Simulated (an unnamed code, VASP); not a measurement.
# Al2O3 (Corundum) in two plane-wave programs

Aim: how closely do two programs agree when they are given the same cell, functional and k mesh? The cell is taken from a series of runs on this material, whose earlier steps may have relaxed, scaled, displaced or heated it; both programs get it as it stands.

Program: the unnamed code. Level of theory: plane waves, with VASP 6.6.1 beside it; PBE. Results are calculated unless marked as measured.

### Step 1. Starting point

The structure is monoclinic, space group C2/c (No. 15). The conventional cell has a = 8.245 Å, b = 4.951 Å, c = 5.130 Å, α = 90.00°, β = 122.39°, γ = 90.00°. Nearest to Al lie 6 O at 1.87 to 2.02 Å. O has 4 Al at 1.87 to 2.02 Å nearest. O has 4 Al at 1.87 to 2.00 Å nearest. Farther neighbours and most contacts between anions are not listed.

### Step 2. The unnamed code: G0W0 gap, PBE

The unnamed code runs on its PAW soft_1 files.

Quasiparticle shifts depend on high empty states and on the cores, so they are the hardest test of two PAW sets.

input.yaml

```yaml
crystal:
  lattice:
    - [2.47546, 1.3742379782, 4.3318666667]
    - [-2.47546, 1.3742379782, 4.3318666667]
    - [0.0, -2.7484759565, 4.3318666667]
  atoms:
    - { symbol: Al, position: [0.3499840259, 0.3523600766, 0.3559354122] }
    - { symbol: Al, position: [0.1476399234, 0.1500159741, 0.1440645878] }
    - { symbol: Al, position: [0.6500159741, 0.6476399234, 0.6440645878] }
    - { symbol: Al, position: [0.8523600766, 0.8499840259, 0.8559354122] }
    - { symbol: O, position: [0.5553116327, 0.9446883673, 0.25] }
    - { symbol: O, position: [0.2514016422, 0.5541601418, 0.9426761161] }
    - { symbol: O, position: [0.9458398582, 0.2485983578, 0.5573238839] }
    - { symbol: O, position: [0.4446883673, 0.0553116327, 0.75] }
    - { symbol: O, position: [0.7485983578, 0.4458398582, 0.0573238839] }
    - { symbol: O, position: [0.0541601418, 0.7514016422, 0.4426761161] }
kpoints:
  mp_grid: { grid: [4, 4, 4] }
hamiltonian:
  xc: pbe
  pseudopotentials: { kind: paw, paw: { folder: soft_1 } }
scf:
  occupations: { method: fixed }
gw:
  n_empty_bands: 319
  ecut_chi: 140
  qp_bands: [v3, c3]
  qp_kpoints: band_edges
  screening: { model: contour_deformation }
```

Command:

```sh
$ dft run input.yaml --threads 3 --pin off --max-ram 92160MiB --backend cuda --events-out ev --progress --plain --runs-dir out --devices 1 --max-vram 13GiB
```

Numbers of over 12 decimals in the logs are rounded to 6 here.

The log of the run:

```text
GPUs: using 1 of 1 available (devices: 1).
Engine: dft, x86_64-unknown-linux-gnu
Pseudopotentials: kind: paw
Pseudopotential: Al, paw, valence charge 3, recommended cutoff 420 eV (normal), soft_1/Al.paw
Pseudopotential: O, paw, valence charge 6, recommended cutoff 420 eV (normal), soft_1/O.paw
Functional definition: PBE
  parameter kappa = 0.804
  parameter beta = 0.066725
  exchange = pbe_x(kappa = kappa, mu = beta*pi^2/3)
  correlation = pbe_c(beta = beta)
device memory: the entry about to start is reckoned to put 1.2 GiB on a device that reports 40.8 GiB free (of which the cap on the GPU budget leaves the run 13.0 GiB)
GPU FFT provider: cuFFT
GPU libraries: cuBLAS 13.8.2, cuFFT 12.4.0, cuSOLVER 12.3.4
Crystal: 10 atoms, lattice volume = 88.419 Å³
Basis set: ecut = 420 eV, 1723 PW (Γ)
Bands: 34, of which v1, the nominal top of the filled ones, is band 24 counted from 1 (23 counted from 0)
Symmetry: 4 space group operations
Space group: C2/c (ITA 15), of the structure as read, at distance tolerance 4.5e-5 Å
k-points: 24 of 64
Non-local potential: Al, projectors of the file, l = 0: 2, l = 1: 2, l = 2: 1
Non-local potential: O, projectors of the file, l = 0: 2, l = 1: 2, l = 2: 1
PAW form: soft (Blöchl's): semilocal exchange-correlation on the pseudo side does not see the compensation charge
PAW one-centre angular grid: Al, 110 points (default); XC on 64 Gauss nodes
PAW one-centre angular grid: O, 110 points (default); XC on 64 Gauss nodes
Initial density: superposition of atomic densities (chi_scale 0.1, normalization cell, long waves kept (reshape's long-wave potential 0.00 eV rms))
Initial wavefunctions: pseudopotential atomic-orbital guess
GPU buffer pool allocated for 46656 grid points (all kernels)
GPU transforms: local potential and band sums: pruned to the plane-wave sphere, on 36×36×36
Functional: x = pbe(κ = 0.804, μ = 0.219515), c = pbe(β = 0.066725)
SCF iter   1: F=—  HF=-5573.078519 eV  |F-HF|=—  |Δ(HF+E_count)|=         —  Δρ=1.26e-1  dr2=1.34e1  ethr=3.10e-3  ⟨swp⟩=5.2  Hψ=3060  notcnv=0  defer=176
preconditioner: auto → Resta (q_TF=auto, 2.464 Å⁻¹)  ε∞=3.3  [insulator: Δε(μ)=6.602 eV  Ē_g=17.981 eV  n_scr=20 (ndim 8)  ℏωp=27.4 eV  f_vac=0.000  ε∞_Penn≈3.3]
SCF iter   2: F=—  HF=-5569.649974 eV  |F-HF|=—  |Δ(HF+E_count)|=    3.43e0  Δρ=4.26e-2  dr2=7.72e-1  ethr=3.10e-3  ⟨swp⟩=2.9  Hψ=1717  notcnv=0  defer=181
SCF iter   3: F=—  HF=-5569.563987 eV  |F-HF|=—  |Δ(HF+E_count)|=   8.60e-2  Δρ=2.18e-2  dr2=2.43e-1  ethr=1.61e-3  ⟨swp⟩=2.0  Hψ=721  notcnv=0  defer=190
SCF iter   4: F=—  HF=-5569.561121 eV  |F-HF|=—  |Δ(HF+E_count)|=   2.87e-3  Δρ=1.44e-3  dr2=9.16e-4  ethr=5.06e-4  ⟨swp⟩=3.0  Hψ=1288  notcnv=0  defer=188
SCF iter   5: F=—  HF=-5569.562601 eV  |F-HF|=—  |Δ(HF+E_count)|=   1.48e-3  Δρ=1.89e-4  dr2=3.97e-5  ethr=1.91e-6  ⟨swp⟩=2.2  Hψ=1237  notcnv=0  defer=192
SCF iter   6: F=—  HF=-5569.562651 eV  |F-HF|=—  |Δ(HF+E_count)|=   5.00e-5  Δρ=6.64e-5  dr2=3.74e-6  ethr=8.28e-8  ⟨swp⟩=2.0  Hψ=1369  notcnv=0  defer=188
SCF iter   7: F=—  HF=-5569.562654 eV  |F-HF|=—  |Δ(HF+E_count)|=   2.78e-6  Δρ=6.94e-5  dr2=2.94e-6  ethr=7.79e-9  ⟨swp⟩=2.0  Hψ=1243  notcnv=0  defer=189
SCF iter   8: F=-5569.562653 eV  HF=-5569.562653 eV  |F-HF|=1.31e-8  |Δ(HF+E_count)|=   7.17e-7  Δρ=7.80e-6  dr2=3.08e-8  ethr=2.08e-10  ⟨swp⟩=11.1  Hψ=4633  notcnv=0
SCF 1 converged in 8 iterations: F = -5569.562653 eV  dr2 = 3.08e-8
  greatest PAW one-centre occupation: 0.857 electrons in one spin orbital (limit 2), on the O atom at site 8 (counted from 0), in its partial waves of l = 0
device memory: the entry about to start is reckoned to put 1.3 GiB (of the 1.4 GiB reckoned in all, the device holds 0.1 GiB already) on a device that reports 40.8 GiB free (of which the cap on the GPU budget leaves the run 12.9 GiB)
NSCF: frozen V_eff on 24 k-points, pencils in batches of 32, up to order 136
the band table was solved once the SCF had ended and its energy, with any forces and stress, was formed, with the checks that follow a solve (3349 applications of the Hamiltonian). They found nothing against the state; the energy, forces and stress were not computed again (output.eigenvalues in the input reference)
device memory: the entry about to start is reckoned to put 4.4 GiB on a device that reports 40.5 GiB free (of which the cap on the GPU budget leaves the run 13.0 GiB)
NSCF: frozen V_eff on 24 k-points
G₀W₀ screening: q 1/24
[... further progress lines ...]
device memory: the entry about to start is reckoned to put 0.5 GiB on a device that reports 51.0 GiB free (of which the cap on the GPU budget leaves the run 13.0 GiB)
NSCF: frozen V_eff on 1 k-points
device memory: the entry about to start is reckoned to put 0.5 GiB on a device that reports 51.0 GiB free (of which the cap on the GPU budget leaves the run 13.0 GiB)
NSCF: frozen V_eff on 1 k-points
[...]
2    24      7.0046   -26.5021     4.4019   -20.7438  0.7998     5.6341     5.6482  root
     2    25     16.1550   -11.1603    -4.2812   -17.0013  0.8343    17.7295    17.7147  root
     2    26     16.1550   -11.1603    -4.2812   -17.0013  0.8343    17.7295    17.7147  root
     2    27     16.5993    -8.7657    -4.3843   -14.5582  0.8481    18.0190    18.0075  root
     3    22      6.8526   -26.4449     4.4202   -20.6509  0.7994     5.4640     5.4787  root
     3    23      7.1059   -26.6489     4.3423   -20.9864  0.8009     5.7728     5.7858  root
     3    24      7.1955   -26.7161     4.2999   -21.1206  0.8017     5.8877     5.9000  root
     3    25     14.1662   -11.9601    -3.8627   -17.2287  0.8403    15.5821    15.5722  root
     3    26     16.8225    -8.8132    -4.4028   -14.6360  0.8440    18.2546    18.2425  root
     3    27     16.9320    -9.4346    -4.4300   -15.4011  0.8438    18.4827    18.4685  root
     4    22      6.7215   -26.2379     4.4992   -20.3195  0.7979     5.2862     5.3024  root
     4    23      7.0164   -26.5756     4.2866   -20.9725  0.8017     5.6871     5.6999  root
     4    24      7.1107   -26.6733     4.3379   -21.0145  0.8011     5.7768     5.7898  root
     4    25     14.4201   -11.9361    -3.8999   -17.2646  0.8392    15.8592    15.8487  root
     4    26     16.8196    -8.6526    -4.3840   -14.4182  0.8434    18.2128    18.2012  root
     4    27     16.9967    -9.5092    -4.4503   -15.5119  0.8439    18.5636    18.5491  root
     5    22      6.5517   -26.2865     4.4045   -20.4831  0.7996     5.1375     5.1529  root
     5    23      6.7977   -26.3361     4.4220   -20.5244  0.7993     5.3928     5.4079  root
     5    24      6.9184   -26.4269     4.3906   -20.6661  0.7999     5.5337     5.5482  root
     5    25     15.7304   -10.8543    -4.2044   -16.5528  0.8380    17.2375    17.2246  root
     5    26     16.5973    -9.7876    -4.4118   -15.7010  0.8406    18.1125    18.0988  root
     5    27     16.7248    -8.2301    -4.3830   -13.9486  0.8472    18.0709    18.0603  root
     6    22      6.7420   -26.3140     4.4597   -20.4535  0.7988     5.3257     5.3412  root
     6    23      7.0040   -26.4819     4.3620   -20.7759  0.8005     5.6463     5.6600  root
[...]
22    26     16.4557   -10.2794    -4.3286   -16.1056  0.8361    17.9671    17.9531  root
    22    27     17.7580    -8.7164    -4.5314   -14.7547  0.8449    19.2790    19.2650  root
    23    22      6.6912   -26.4383     4.3418   -20.7332  0.8005     5.3137     5.3279  root
    23    23      6.9279   -26.6351     4.3824   -20.9058  0.8005     5.5672     5.5810  root
    23    24      6.9279   -26.6351     4.3824   -20.9058  0.8005     5.5672     5.5810  root
    23    25     15.3616   -10.5035    -4.1458   -16.0578  0.8405    16.7811    16.7700  root
    23    26     15.3616   -10.5035    -4.1458   -16.0578  0.8405    16.7811    16.7700  root
    23    27     18.0038    -7.0153    -4.5379   -12.8561  0.8515    19.3170    19.3066  root
```

Elapsed: 31 s, on 1 × NVIDIA H100 80GB HBM3 (shared by up to 6 runs) with 3 threads of AMD EPYC 7R13 (Zen 3), shared host; peak memory 1.7 GiB.

(Part 1 of 2 ends here.)

[Lines on the potential files, build, host, timing and source positions are cut from VASP's logs without a mark.]

[Logs are printed without paths, hosts, clocks, repeated set-up lines and the standing remarks that a program may print on its own settings, such as how far it seeks lower states.]

[Hosts, paths, dates, database ids (printed as entryN), source tags and the programs' standing remarks are cut or masked in the printed files.]

[VASP runs that did not converge can be left out without a line of their own.]
